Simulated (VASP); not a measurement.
# ScGePd (P-62m) in VASP: single point with LDA

Aim: the single point of ScGePd with LDA.

Program: VASP 6.6.1. These are calculated values, not measurements. Logs are shortened: lines on timing, memory, paths and dates and some standing lists are left out, and cuts for length are marked.

## Step 1: The cell of the first run

Symmetry: P-62m, No. 189, hexagonal system. The conventional cell has a = 6.623 Å, b = 6.623 Å, c = 3.848 Å, α = 90.00°, β = 90.00°, γ = 120.00°. Sc (site symmetry m2m) has 5 Ge at 2.76 to 2.80 Å and 6 Pd at 2.90 to 3.11 Å and 4 Sc at 3.43 Å within 3.6 Å. Within 3.3 Å of Ge (site symmetry -6) lie 3 Pd at 2.53 Å and 6 Sc at 2.76 Å. Ge (site symmetry -62m) has 6 Pd at 2.53 Å and 3 Sc at 2.80 Å within 3.3 Å. Pd (site symmetry m2m) has 4 Ge at 2.53 Å and 2 Pd at 2.86 Å and 6 Sc at 2.90 to 3.11 Å within 3.3 Å.

## Step 2: Single point, LDA

INCAR reads:

```
SYSTEM = ScGePd
PREC = Accurate ; ENCUT = 520
EDIFF = 1E-6 ; ISMEAR = 0
SIGMA = 0.1 ; LREAL = .FALSE.
LASPH = .TRUE. ; NELM = 80
ALGO = Normal ; ISIF = 2
LWAVE = .FALSE. ; LCHARG = .FALSE.
GGA = CA ; NBANDS = 62
```

KPOINTS reads:

```
regular mesh
0
G
  3 3 4
  0 0 0
```

POSCAR reads:

```
ScGePd
1.0
    6.6227029885      0.0000000000      0.0000000000
   -3.3113514943      5.7354290298      0.0000000000
    0.0000000000      0.0000000000      3.8484690186
Sc Ge Pd
3 3 3
Direct
    0.0000000000      0.5772284708      0.0000000000
    0.4227715292      0.4227715292      0.0000000000
    0.5772284708      0.0000000000      0.0000000000
    0.3333333333      0.6666666667      0.5000000000
    0.6666666667      0.3333333333      0.5000000000
    0.0000000000      0.0000000000      0.0000000000
    0.0000000000      0.2490135535      0.5000000000
    0.7509864465      0.7509864465      0.5000000000
    0.2490135535      0.0000000000      0.5000000000
```

Potentials or basis: VASP PAW LDA potentials, release 64 (Sc_sv, Ge_d, Pd).

Launch:

```
cat potpaw_LDA.64/Sc_sv/POTCAR potpaw_LDA.64/Ge_d/POTCAR potpaw_LDA.64/Pd/POTCAR > POTCAR
mpirun -np 1 vasp_std > vasp.out
```

OUTCAR:

```text
SYSTEM = ScGePd
   PREC = Accurate
   ENCUT = 520
   EDIFF = 1E-6
   ISMEAR = 0
   LREAL = .FALSE.
   LASPH = .TRUE.
   NELM = 80
   ISIF = 2
   GGA = CA

 ion  position               nearest neighbor table
   1  0.000  0.577  0.000-   4 2.76   4 2.76   5 2.76   5 2.76   6 2.80   7 2.90   7 2.90   8 3.11
                             8 3.11   9 3.11   9 3.11   2 3.43   3 3.43   2 3.43   3 3.43
   2  0.423  0.423  0.000-   5 2.76   5 2.76   4 2.76   4 2.76   6 2.80   8 2.90   8 2.90   7 3.11
                             7 3.11   9 3.11   9 3.11   1 3.43   1 3.43   3 3.43   3 3.43
   3  0.577  0.000  0.000-   5 2.76   5 2.76   4 2.76   4 2.76   6 2.80   9 2.90   9 2.90   7 3.11
                             7 3.11   8 3.11   8 3.11   1 3.43   1 3.43   2 3.43   2 3.43
   4  0.333  0.667  0.500-   9 2.53   7 2.53   8 2.53   1 2.76   1 2.76   3 2.76   3 2.76   2 2.76
                             2 2.76
   5  0.667  0.333  0.500-   7 2.53   9 2.53   8 2.53   3 2.76   3 2.76   1 2.76   1 2.76   2 2.76
                             2 2.76
   6  0.000  0.000  0.000-   9 2.53   9 2.53   8 2.53   8 2.53   7 2.53   7 2.53   3 2.80   2 2.80
                             1 2.80
   7  0.000  0.249  0.500-   5 2.53   4 2.53   6 2.53   6 2.53   9 2.86   8 2.86   1 2.90   1 2.90
                             2 3.11   2 3.11   3 3.11   3 3.11
   8  0.751  0.751  0.500-   4 2.53   5 2.53   6 2.53   6 2.53   9 2.86   7 2.86   2 2.90   2 2.90
                             1 3.11   1 3.11   3 3.11   3 3.11
   9  0.249  0.000  0.500-   4 2.53   5 2.53   6 2.53   6 2.53   8 2.86   7 2.86   3 2.90   3 2.90
                             1 3.11   1 3.11   2 3.11   2 3.11

  LATTYP: Found a hexagonal cell.
 ALAT       =     6.6227029885
 C/A-ratio  =     0.5811024630

  Lattice vectors:

 A1 = (   6.6227029885,   0.0000000000,   0.0000000000)
 A2 = (  -3.3113514943,   5.7354290298,   0.0000000000)
 A3 = (   0.0000000000,   0.0000000000,   3.8484690186)

Analysis of symmetry for initial positions (statically):
=====================================================================
 Subroutine PRICEL returns:
 Original cell was already a primitive cell.

 Routine SETGRP: Setting up the symmetry group for a
 hexagonal supercell.

 Subroutine GETGRP returns: Found 12 space group operations
 (whereof 12 operations were pure point group operations)
 out of a pool of 24 trial point group operations.

The static configuration has the point symmetry D_3h.

Analysis of symmetry for dynamics (positions and initial velocities):
=====================================================================
 Subroutine PRICEL returns:
[... 116 lines left out ...]
   TEBEG  =    0.0;   TEEND  =   0.0 temperature during run
   PSTRESS=    0.0 pullay stress
   NELECT =     105.0000    total number of electrons
   NUPDOWN=      -1.0000    fix difference up-down
   EMIN   =  10.00;   EMAX   =-10.00  energy-range for DOS
   EFERMI =   0.00;   METHOD = LEGACY
   ISMEAR =     0;   SIGMA  =   0.10  broadening in eV -4-tet -1-fermi 0-gaus
   EFERMI_NEDOS =   21; number of points for ismear=-14 and -15
   IALGO  =     38    algorithm
   IMIX   =      4    mixing-type and parameters
     AMIX     =   0.40;   BMIX     =  1.00
     AMIX_MAG =   1.60;   BMIX_MAG =  1.00
  volume/ion in A,a.u.               =      16.24       109.61
  Fermi-wavevector in a.u.,A,eV,Ry     =   1.466138  2.770599 29.246551  2.149561
  Thomas-Fermi vector in A             =   2.581911
   LORBIT       =      0    0 simple, 1 ext, 2 COOP (PROOUT), +10 PAW based schemes
   GGA     = CA    functional components
   LHFCALC =     F    Hartree Fock is set to
   AEXX    =    0.0000 exact exchange contribution
   IVDW    =     0    specifies the selected vdW correction
   LEPSILON=     F    determine dielectric tensor
   LRPA    =     F    only Hartree local field effects (RPA)
 non-spin polarized calculation
 Gauss-broadening in eV      SIGMA  =   0.10
  energy-cutoff  :      520.00
  volume of cell :      146.18
 maximum number of plane-waves:      3963
 NGX is ok and might be reduce to    50
   NGX = 25   NGY = 25   NGZ = 15

 number of electron     105.0000007 magnetization

 Free energy of the ion-electron system (eV)
  ---------------------------------------------------
  ext. energy  EPLUGINS =         0.00000000
  ---------------------------------------------------
  free energy    TOTEN  =       -64.24438856 eV

  energy without entropy =      -64.20119638  energy(sigma->0) =      -64.22279247

 E-fermi :   7.7734     XC(G=0): -12.3834

 val. band max:        7.7468451325   @ k =   0.3333   0.0000   0.2500
 cond. band min:       7.8485078169   @ k =   0.0000   0.0000   0.2500
 fundamental gap:      0.1016626844
 Fermi energy:         7.7733539784

 k-point     1 :       0.0000    0.0000    0.0000
  band No.  band energies     occupation
      1     -40.9587      2.00000
      2     -40.9399      2.00000
      3     -40.9399      2.00000
      4     -20.0353      2.00000
      5     -20.0353      2.00000
      6     -20.0186      2.00000
[... 574 lines left out ...]
     61      10.6434      0.00000
     62      10.6480      0.00000

------------------------ aborting loop because EDIFF is reached ----------------------------------------

  FORCE on cell =-STRESS in cart. coord.  units (eV):
  Direction    XX          YY          ZZ          XY          YZ          ZX
  --------------------------------------------------------------------------------------
  -------------------------------------------------------------------------------------
  Total        0.4579932      0.4579932      0.4767361     -0.0000000      0.0000000      0.0000000
  in kB        5.0197306      5.0197306      5.2251585     -0.0000000      0.0000000      0.0000000
  external PRESSURE =       5.0882066 kB  Pullay stress =       0.0000000 kB

 VOLUME and BASIS-vectors are now :
 -----------------------------------------------------------------------------
  energy-cutoff  :      520.00
  volume of cell :      146.18
      direct lattice vectors                 reciprocal lattice vectors
     6.622702989  0.000000000  0.000000000     0.150995749  0.087177436  0.000000000
    -3.311351494  5.735429030  0.000000000     0.000000000  0.174354873  0.000000000
     0.000000000  0.000000000  3.848469019     0.000000000  0.000000000  0.259843588

 POSITION                                       TOTAL-FORCE (eV/Angst)
 -----------------------------------------------------------------------------------
     -1.91141      3.31065      0.00000        -0.001380      0.002390      0.000000
      1.39995      2.42478      0.00000        -0.001380     -0.002390     -0.000000
      3.82281      0.00000      0.00000         0.002759     -0.000000      0.000000
     -0.00000      3.82362      1.92423        -0.000000     -0.000000     -0.000000
      3.31135      1.91181      1.92423        -0.000000     -0.000000     -0.000000
      0.00000      0.00000      0.00000        -0.000000     -0.000000     -0.000000
     -0.82457      1.42820      1.92423         0.002070     -0.003586     -0.000000
      2.48678      4.30723      1.92423         0.002070      0.003586     -0.000000
      1.64914      0.00000      1.92423        -0.004141     -0.000000     -0.000000
 -----------------------------------------------------------------------------------
    total drift:                                0.000003      0.000006     -0.000001

  FREE ENERGIE OF THE ION-ELECTRON SYSTEM (eV)
  ---------------------------------------------------
  free  energy   TOTEN  =       -64.2443885632 eV

  energy  without entropy=      -64.2011963794  energy(sigma->0) =      -64.22279247
```

Run time: 51 s. Hardware: 1 thread of Intel Xeon 6975P-C (Granite Rapids), shared host; peak memory 0.25 GiB.

What came out:

```
Free energy   : -64.2444 eV
Pressure      : 0.5 GPa
Largest force : 0.004 eV/Å
```

Forces on the atoms (eV/Å):
```
Sc  -0.001  0.002  0.000
Sc  -0.001 -0.002  0.000
Sc   0.003  0.000  0.000
Ge   0.000  0.000  0.000
Ge   0.000  0.000  0.000
Ge   0.000  0.000  0.000
Pd   0.002 -0.004  0.000
Pd   0.002  0.004  0.000
Pd  -0.004  0.000  0.000
```

Caveat: the k points lie up to 0.41 Å⁻¹ apart.
